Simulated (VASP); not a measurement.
# Si (Fd-3m) in VASP: a series of runs

One crystal, Si, is run at these levels: PBE; tasks: rpa energy.

All numbers are computed with VASP 6.6.1; they aren't measurements. Logs are shortened: lines on timing, memory, paths and dates and some standing lists are left out, and cuts for length are marked.

### 1 The crystal as given

The structure is cubic, space group Fd-3m (No. 227). The conventional cell has a = 5.444 Å, b = 5.444 Å, c = 5.444 Å, α = 90.00°, β = 90.00°, γ = 90.00°. Si (site symmetry -43m) has 4 Si at 2.36 Å as nearest neighbours.

### 2 Rpa energy, PBE

The input, POSCAR:

```
Si
1.0
    0.0000000000      2.7218511865      2.7218511865
    2.7218511865      0.0000000000      2.7218511865
    2.7218511865      2.7218511865      0.0000000000
Si
2
Direct
    0.5000000000      0.5000000000      0.5000000000
    0.7500000000      0.7500000000      0.7500000000
```

The input, INCAR.step1:

```
SYSTEM = Si
  ISMEAR = 0
  SIGMA = 0.05
  EDIFF = 1E-8
  PREC = Accurate
  LASPH = .TRUE.
  LREAL = .FALSE.
  LCHARG = .FALSE.
  ENCUT = 250
  GGA = PE
  LWAVE = .TRUE.
  ALGO = Normal
```

The input, INCAR.step2:

```
SYSTEM = Si
  ISMEAR = 0
  SIGMA = 0.05
  EDIFF = 1E-8
  PREC = Accurate
  LASPH = .TRUE.
  LREAL = .FALSE.
  LCHARG = .FALSE.
  ENCUT = 250
  GGA = PE
  ALGO = RPAR
  NOMEGA = 12
  LOPTICS = .TRUE.
  LWAVE = .FALSE.
  MAXMEM = 3000
```

The input, KPOINTS:

```
k-points
0
Gamma
  3 3 3
```

Potentials or basis: VASP PAW PBE potentials, release 64 (Si_GW).

The run is started by

```sh
> cat potpaw_PBE.64/Si_GW/POTCAR > POTCAR
> cp INCAR.step1 INCAR
> mpirun -np 4 vasp_std > vasp.out
> cp INCAR.step2 INCAR
> mpirun -np 4 vasp_std > vasp.out
```

OUTCAR:

```text
SYSTEM = Si
   ISMEAR = 0
   EDIFF = 1E-8
   PREC = Accurate
   LASPH = .TRUE.
   LREAL = .FALSE.
   ENCUT = 250
   GGA = PE

   NOMEGA = 12

 ion  position               nearest neighbor table
   1  0.500  0.500  0.500-   2 2.36   2 2.36   2 2.36   2 2.36
   2  0.750  0.750  0.750-   1 2.36   1 2.36   1 2.36   1 2.36

  LATTYP: Found a face centered cubic cell.
 ALAT       =     5.4437023730

  Lattice vectors:

 A1 = (   0.0000000000,   2.7218511865,   2.7218511865)
 A2 = (   2.7218511865,   0.0000000000,   2.7218511865)
 A3 = (   2.7218511865,   2.7218511865,   0.0000000000)

Analysis of symmetry for initial positions (statically):
=====================================================================
 Subroutine PRICEL returns:
 Original cell was already a primitive cell.

 Routine SETGRP: Setting up the symmetry group for a
 face centered cubic supercell.

 Subroutine GETGRP returns: Found 48 space group operations
 (whereof 24 operations were pure point group operations)
 out of a pool of 48 trial point group operations.

The static configuration has the point symmetry T_d .
 The point group associated with its full space group is O_h .

Analysis of symmetry for dynamics (positions and initial velocities):
=====================================================================
 Subroutine PRICEL returns:
 Original cell was already a primitive cell.

 Routine SETGRP: Setting up the symmetry group for a
 face centered cubic supercell.

 Subroutine GETGRP returns: Found 48 space group operations
 (whereof 24 operations were pure point group operations)
 out of a pool of 48 trial point group operations.

The dynamic configuration has the point symmetry T_d .
 The point group associated with its full space group is O_h .

 Subroutine INISYM returns: Found 48 space group operations
 (whereof 24 operations are pure point group operations),
 and found     1 'primitive' translations

----------------------------------------------------------------------------------------

                                     Primitive cell

  volume of cell :      40.3295

  direct lattice vectors                    reciprocal lattice vectors
     0.000000000  2.721851186  2.721851186    -0.183698507  0.183698507  0.183698507
     2.721851186  0.000000000  2.721851186     0.183698507 -0.183698507  0.183698507
     2.721851186  2.721851186  0.000000000     0.183698507  0.183698507 -0.183698507

  length of vectors
     3.849278863  3.849278863  3.849278863     0.318175148  0.318175148  0.318175148

  position of ions in fractional coordinates (direct lattice)
     0.500000000  0.500000000  0.500000000
     0.750000000  0.750000000  0.750000000

  ion indices of the primitive-cell ions
   primitive index   ion index
                 1           1
                 2           2

----------------------------------------------------------------------------------------

 KPOINTS: k-points

Automatic generation of k-mesh.
 Grid dimensions read from file:
 generate k-points for:    3    3    3

 Generating k-lattice:

[... 144 lines left out ...]
      3       5.5074      2.00000
      4       5.5074      2.00000
      5       8.0248      0.00000
      6       8.0248      0.00000
      7       8.0248      0.00000
      8       8.7860      0.00000
[... 23 lines left out ...]
 k-point     4 :      -0.3333    0.3333    0.0000
  band No.  band energies     occupation
      1      -3.1830      2.00000
      2      -1.2636      2.00000
      3       1.0896      2.00000
      4       3.3854      2.00000
      5       7.0452      0.00000
      6      11.2987      0.00000
      7      11.9266      0.00000
      8      12.5464      0.00000

------------------------ aborting loop because EDIFF is reached ----------------------------------------

 VOLUME and BASIS-vectors are now :
 -----------------------------------------------------------------------------
  energy-cutoff  :      250.00
  volume of cell :       40.33
      direct lattice vectors                 reciprocal lattice vectors
     0.000000000  2.721851186  2.721851186    -0.183698507  0.183698507  0.183698507
     2.721851186  0.000000000  2.721851186     0.183698507 -0.183698507  0.183698507
     2.721851186  2.721851186  0.000000000     0.183698507  0.183698507 -0.183698507

 POSITION                                       TOTAL-FORCE (eV/Angst)
 -----------------------------------------------------------------------------------
      2.72185      2.72185      2.72185         0.000000      0.000000      0.000000
      4.08278      4.08278      4.08278        -0.000000     -0.000000     -0.000000
 -----------------------------------------------------------------------------------
    total drift:                                0.000000      0.000000      0.000000

 Free energy of the ion-electron system (eV)
  ---------------------------------------------------
  ---------------------------------------------------
  free energy    TOTEN  =       -10.21539064 eV

--------------------------------------------------------------------------------------------------------

 electrical conductivity sigma (Mega S m-1) (frequency dependency in vasprun.xml)
  --------------------------------------------------------------------------------------
       0.000       0.000      -0.000
       0.000       0.000       0.000
      -0.000       0.000       0.000

  frequency dependent IMAGINARY DIELECTRIC FUNCTION (independent particle, no local field effects) density-density
     E(ev)      X         Y         Z        XY        YZ        ZX
  --------------------------------------------------------------------------------------------------------------
     0.00000     0.00000     0.00000     0.00000     0.00000     0.00000     0.00000
     3.04130    75.73114    75.73114    75.73114    -0.00000    -0.00000    -0.00000
     6.08260     1.72362     1.72362     1.72362     0.00000     0.00000     0.00000
     9.12390     1.73821     1.73821     1.73821     0.00000     0.00000     0.00000
    12.16520     1.16643     1.16643     1.16643     0.00000     0.00000     0.00000
    15.20650     0.08247     0.08247     0.08247    -0.00000    -0.00000     0.00000
[... 92 lines left out ...]
   298.04737     0.00000     0.00000     0.00000     0.00000     0.00000     0.00000
   301.08867     0.00000     0.00000     0.00000     0.00000     0.00000     0.00000

  frequency dependent      REAL DIELECTRIC FUNCTION (independent particle, no local field effects) density-density
     E(ev)        X           Y           Z          XY          YZ          ZX
  --------------------------------------------------------------------------------------------------------------
     0.00000    34.34457    34.34457    34.34457    -0.00000     0.00000    -0.00000
     3.04130   -18.04421   -18.04421   -18.04421     0.00000    -0.00000    -0.00000
     6.08260   -12.85612   -12.85612   -12.85612     0.00000    -0.00000     0.00000
     9.12390    -4.01304    -4.01304    -4.01304     0.00000    -0.00000     0.00000
    12.16520    -2.03732    -2.03732    -2.03732     0.00000    -0.00000     0.00000
    15.20650    -0.93026    -0.93026    -0.93026     0.00000    -0.00000     0.00000
[... 92 lines left out ...]
   298.04737     0.99519     0.99519     0.99519     0.00000    -0.00000     0.00000
   301.08867     0.99529     0.99529     0.99529     0.00000    -0.00000     0.00000

  frequency dependent IMAGINARY DIELECTRIC FUNCTION (independent particle, no local field effects) current-current
     E(ev)      X         Y         Z        XY        YZ        ZX
  --------------------------------------------------------------------------------------------------------------
     0.00000     0.00000     0.00000     0.00000     0.00000     0.00000     0.00000
     3.04130    80.13620    80.13620    80.13620     0.00000     0.00000     0.00000
     6.08260     1.65240     1.65240     1.65240    -0.00000    -0.00000     0.00000
     9.12390     1.68162     1.68162     1.68162     0.00000    -0.00000     0.00000
    12.16520     1.18681     1.18681     1.18681    -0.00000     0.00000    -0.00000
    15.20650     0.08166     0.08166     0.08166    -0.00000    -0.00000     0.00000
[... 92 lines left out ...]
   298.04737    -0.00000    -0.00000    -0.00000     0.00000     0.00000     0.00000
   301.08867    -0.00000    -0.00000    -0.00000     0.00000     0.00000     0.00000

  frequency dependent      REAL DIELECTRIC FUNCTION (independent particle, no local field effects) current-current
     E(ev)        X           Y           Z          XY          YZ          ZX
  --------------------------------------------------------------------------------------------------------------
     0.00000    34.84367    34.84367    34.84367     0.00000    -0.00000    -0.00000
     3.04130   -24.94953   -24.94953   -24.94953     0.00000    -0.00000    -0.00000
     6.08260   -12.93247   -12.93247   -12.93247    -0.00000     0.00000     0.00000
     9.12390    -4.08750    -4.08750    -4.08750    -0.00000    -0.00000     0.00000
    12.16520    -2.06195    -2.06195    -2.06195     0.00000     0.00000     0.00000
    15.20650    -0.93561    -0.93561    -0.93561     0.00000     0.00000     0.00000
[... 92 lines left out ...]
   298.04737     0.99517     0.99517     0.99517     0.00000     0.00000     0.00000
   301.08867     0.99527     0.99527     0.99527     0.00000     0.00000     0.00000

 E-fermi :   5.8576

IMPORTANT INFORMATION: All symmetrisations will be switched off!
NOSYMM: (Re-)initialisation of all symmetry stuff for point group C_1.

 orbital symmetry switched off

=======================================================================

 Basis sets for responsefunctions:
 =================================
 k-point     1 :   0.0000 0.0000 0.0000  plane waves:     181
 k-point     2 :   0.3333 0.0000 0.0000  plane waves:     198
 k-point     3 :   0.3333 0.3333 0.0000  plane waves:     202
 k-point     4 :  -0.3333 0.3333 0.0000  plane waves:     186
 k-point     5 :  -0.3333 0.0000 0.0000  plane waves:     198
 k-point     6 :   0.0000 0.3333 0.0000  plane waves:     198
 k-point     7 :   0.0000-0.3333 0.0000  plane waves:     198
 k-point     8 :   0.0000 0.0000 0.3333  plane waves:     198
 k-point     9 :   0.0000 0.0000-0.3333  plane waves:     198
 k-point    10 :   0.3333 0.3333 0.3333  plane waves:     198
 k-point    11 :  -0.3333-0.3333-0.3333  plane waves:     198
 k-point    12 :  -0.3333-0.3333 0.0000  plane waves:     202
 k-point    13 :   0.0000 0.3333 0.3333  plane waves:     202
 k-point    14 :   0.0000-0.3333-0.3333  plane waves:     202
 k-point    15 :   0.3333 0.0000 0.3333  plane waves:     202
 k-point    16 :  -0.3333 0.0000-0.3333  plane waves:     202
 k-point    17 :   0.3333-0.3333 0.0000  plane waves:     186
 k-point    18 :   0.0000-0.3333 0.3333  plane waves:     186
 k-point    19 :   0.0000 0.3333-0.3333  plane waves:     186
 k-point    20 :   0.3333 0.0000-0.3333  plane waves:     186
 k-point    21 :  -0.3333 0.0000 0.3333  plane waves:     186
 k-point    22 :   0.3333 0.3333 0.6667  plane waves:     186
 k-point    23 :  -0.3333-0.3333-0.6667  plane waves:     186
 k-point    24 :  -0.3333-0.6667-0.3333  plane waves:     186
 [... further k-points ...]

  converged value                          -12.6606029418      -27.2276555189

  HF-free energy      FHF    =       -18.43089455 eV

  HF+RPA corr. energy TOTEN  =       -30.59675478 eV

  HF+E_corr(extrapolated)    =       -31.09149749 eV
```

Run time: 22 s. Hardware: 4 MPI ranks of Intel Xeon 6975P-C (Granite Rapids), shared host; peak memory 0.91 GiB.

What came out:

```
RPA correlation energy          : -6.330 eV/atom
RPA total energy per cell       : -31.091 eV
RPA correlation energy per cell : -12.661 eV
```

Caveat: the k mesh is coarse (spacing up to 0.67 Å⁻¹), so the values aren't converged.

### 3 Rpa energy, PBE

POSCAR is that of step 2.

INCAR.step1 is that of step 2.

INCAR.step2: that of step 2 with these lines changed.

```diff
@@ -14,2 +14,4 @@
   LWAVE = .FALSE.
+  LFOCKSTD = .TRUE.
   MAXMEM = 3000
+  PRECFOCK = Normal
```

KPOINTS is that of step 2.

Potentials or basis: VASP PAW PBE potentials, release 64 (Si_GW).

The run is started by

```sh
> cat potpaw_PBE.64/Si_GW/POTCAR > POTCAR
> cp INCAR.step1 INCAR
> mpirun -np 4 vasp_std > vasp.out
> cp INCAR.step2 INCAR
> mpirun -np 4 vasp_std > vasp.out
```

OUTCAR:

```text
SYSTEM = Si
   ISMEAR = 0
   EDIFF = 1E-8
   PREC = Accurate
   LASPH = .TRUE.
   LREAL = .FALSE.
   ENCUT = 250
   GGA = PE

   NOMEGA = 12
   PRECFOCK = Normal

 ion  position               nearest neighbor table
   1  0.500  0.500  0.500-   2 2.36   2 2.36   2 2.36   2 2.36
   2  0.750  0.750  0.750-   1 2.36   1 2.36   1 2.36   1 2.36

  LATTYP: Found a face centered cubic cell.
 ALAT       =     5.4437023730

  Lattice vectors:

 A1 = (   0.0000000000,   2.7218511865,   2.7218511865)
 A2 = (   2.7218511865,   0.0000000000,   2.7218511865)
 A3 = (   2.7218511865,   2.7218511865,   0.0000000000)

Analysis of symmetry for initial positions (statically):
=====================================================================
[... 698 lines left out ...]

IMPORTANT INFORMATION: All symmetrisations will be switched off!
NOSYMM: (Re-)initialisation of all symmetry stuff for point group C_1.

 orbital symmetry switched off

=======================================================================

 Basis sets for responsefunctions:
 =================================
 k-point     1 :   0.0000 0.0000 0.0000  plane waves:     181
 k-point     2 :   0.3333 0.0000 0.0000  plane waves:     198
 k-point     3 :   0.3333 0.3333 0.0000  plane waves:     202
 k-point     4 :  -0.3333 0.3333 0.0000  plane waves:     186
 k-point     5 :  -0.3333 0.0000 0.0000  plane waves:     198
 k-point     6 :   0.0000 0.3333 0.0000  plane waves:     198
 k-point     7 :   0.0000-0.3333 0.0000  plane waves:     198
 k-point     8 :   0.0000 0.0000 0.3333  plane waves:     198
 k-point     9 :   0.0000 0.0000-0.3333  plane waves:     198
 k-point    10 :   0.3333 0.3333 0.3333  plane waves:     198
 k-point    11 :  -0.3333-0.3333-0.3333  plane waves:     198
 k-point    12 :  -0.3333-0.3333 0.0000  plane waves:     202
 k-point    13 :   0.0000 0.3333 0.3333  plane waves:     202
 k-point    14 :   0.0000-0.3333-0.3333  plane waves:     202
 k-point    15 :   0.3333 0.0000 0.3333  plane waves:     202
 k-point    16 :  -0.3333 0.0000-0.3333  plane waves:     202
 k-point    17 :   0.3333-0.3333 0.0000  plane waves:     186
 k-point    18 :   0.0000-0.3333 0.3333  plane waves:     186
 k-point    19 :   0.0000 0.3333-0.3333  plane waves:     186
 k-point    20 :   0.3333 0.0000-0.3333  plane waves:     186
 k-point    21 :  -0.3333 0.0000 0.3333  plane waves:     186
 k-point    22 :   0.3333 0.3333 0.6667  plane waves:     186
 k-point    23 :  -0.3333-0.3333-0.6667  plane waves:     186
 k-point    24 :  -0.3333-0.6667-0.3333  plane waves:     186
 [... further k-points ...]

  converged value                          -12.6614026871      -27.2297617189

  HF-free energy      FHF    =       -18.43739459 eV

  HF+RPA corr. energy TOTEN  =       -30.60403397 eV

  HF+E_corr(extrapolated)    =       -31.09879727 eV
```

Wall time 48 s (4 MPI ranks of Intel Xeon 6975P-C (Granite Rapids), shared host); peak memory 1.8 GiB.

Results:

```yaml
RPA_correlation_energy: -6.331 eV/atom
RPA_total_energy_per_cell: -31.099 eV
RPA_correlation_energy_per_cell: -12.661 eV
```

Caveat: the k mesh is coarse (spacing up to 0.67 Å⁻¹), so the values aren't converged.
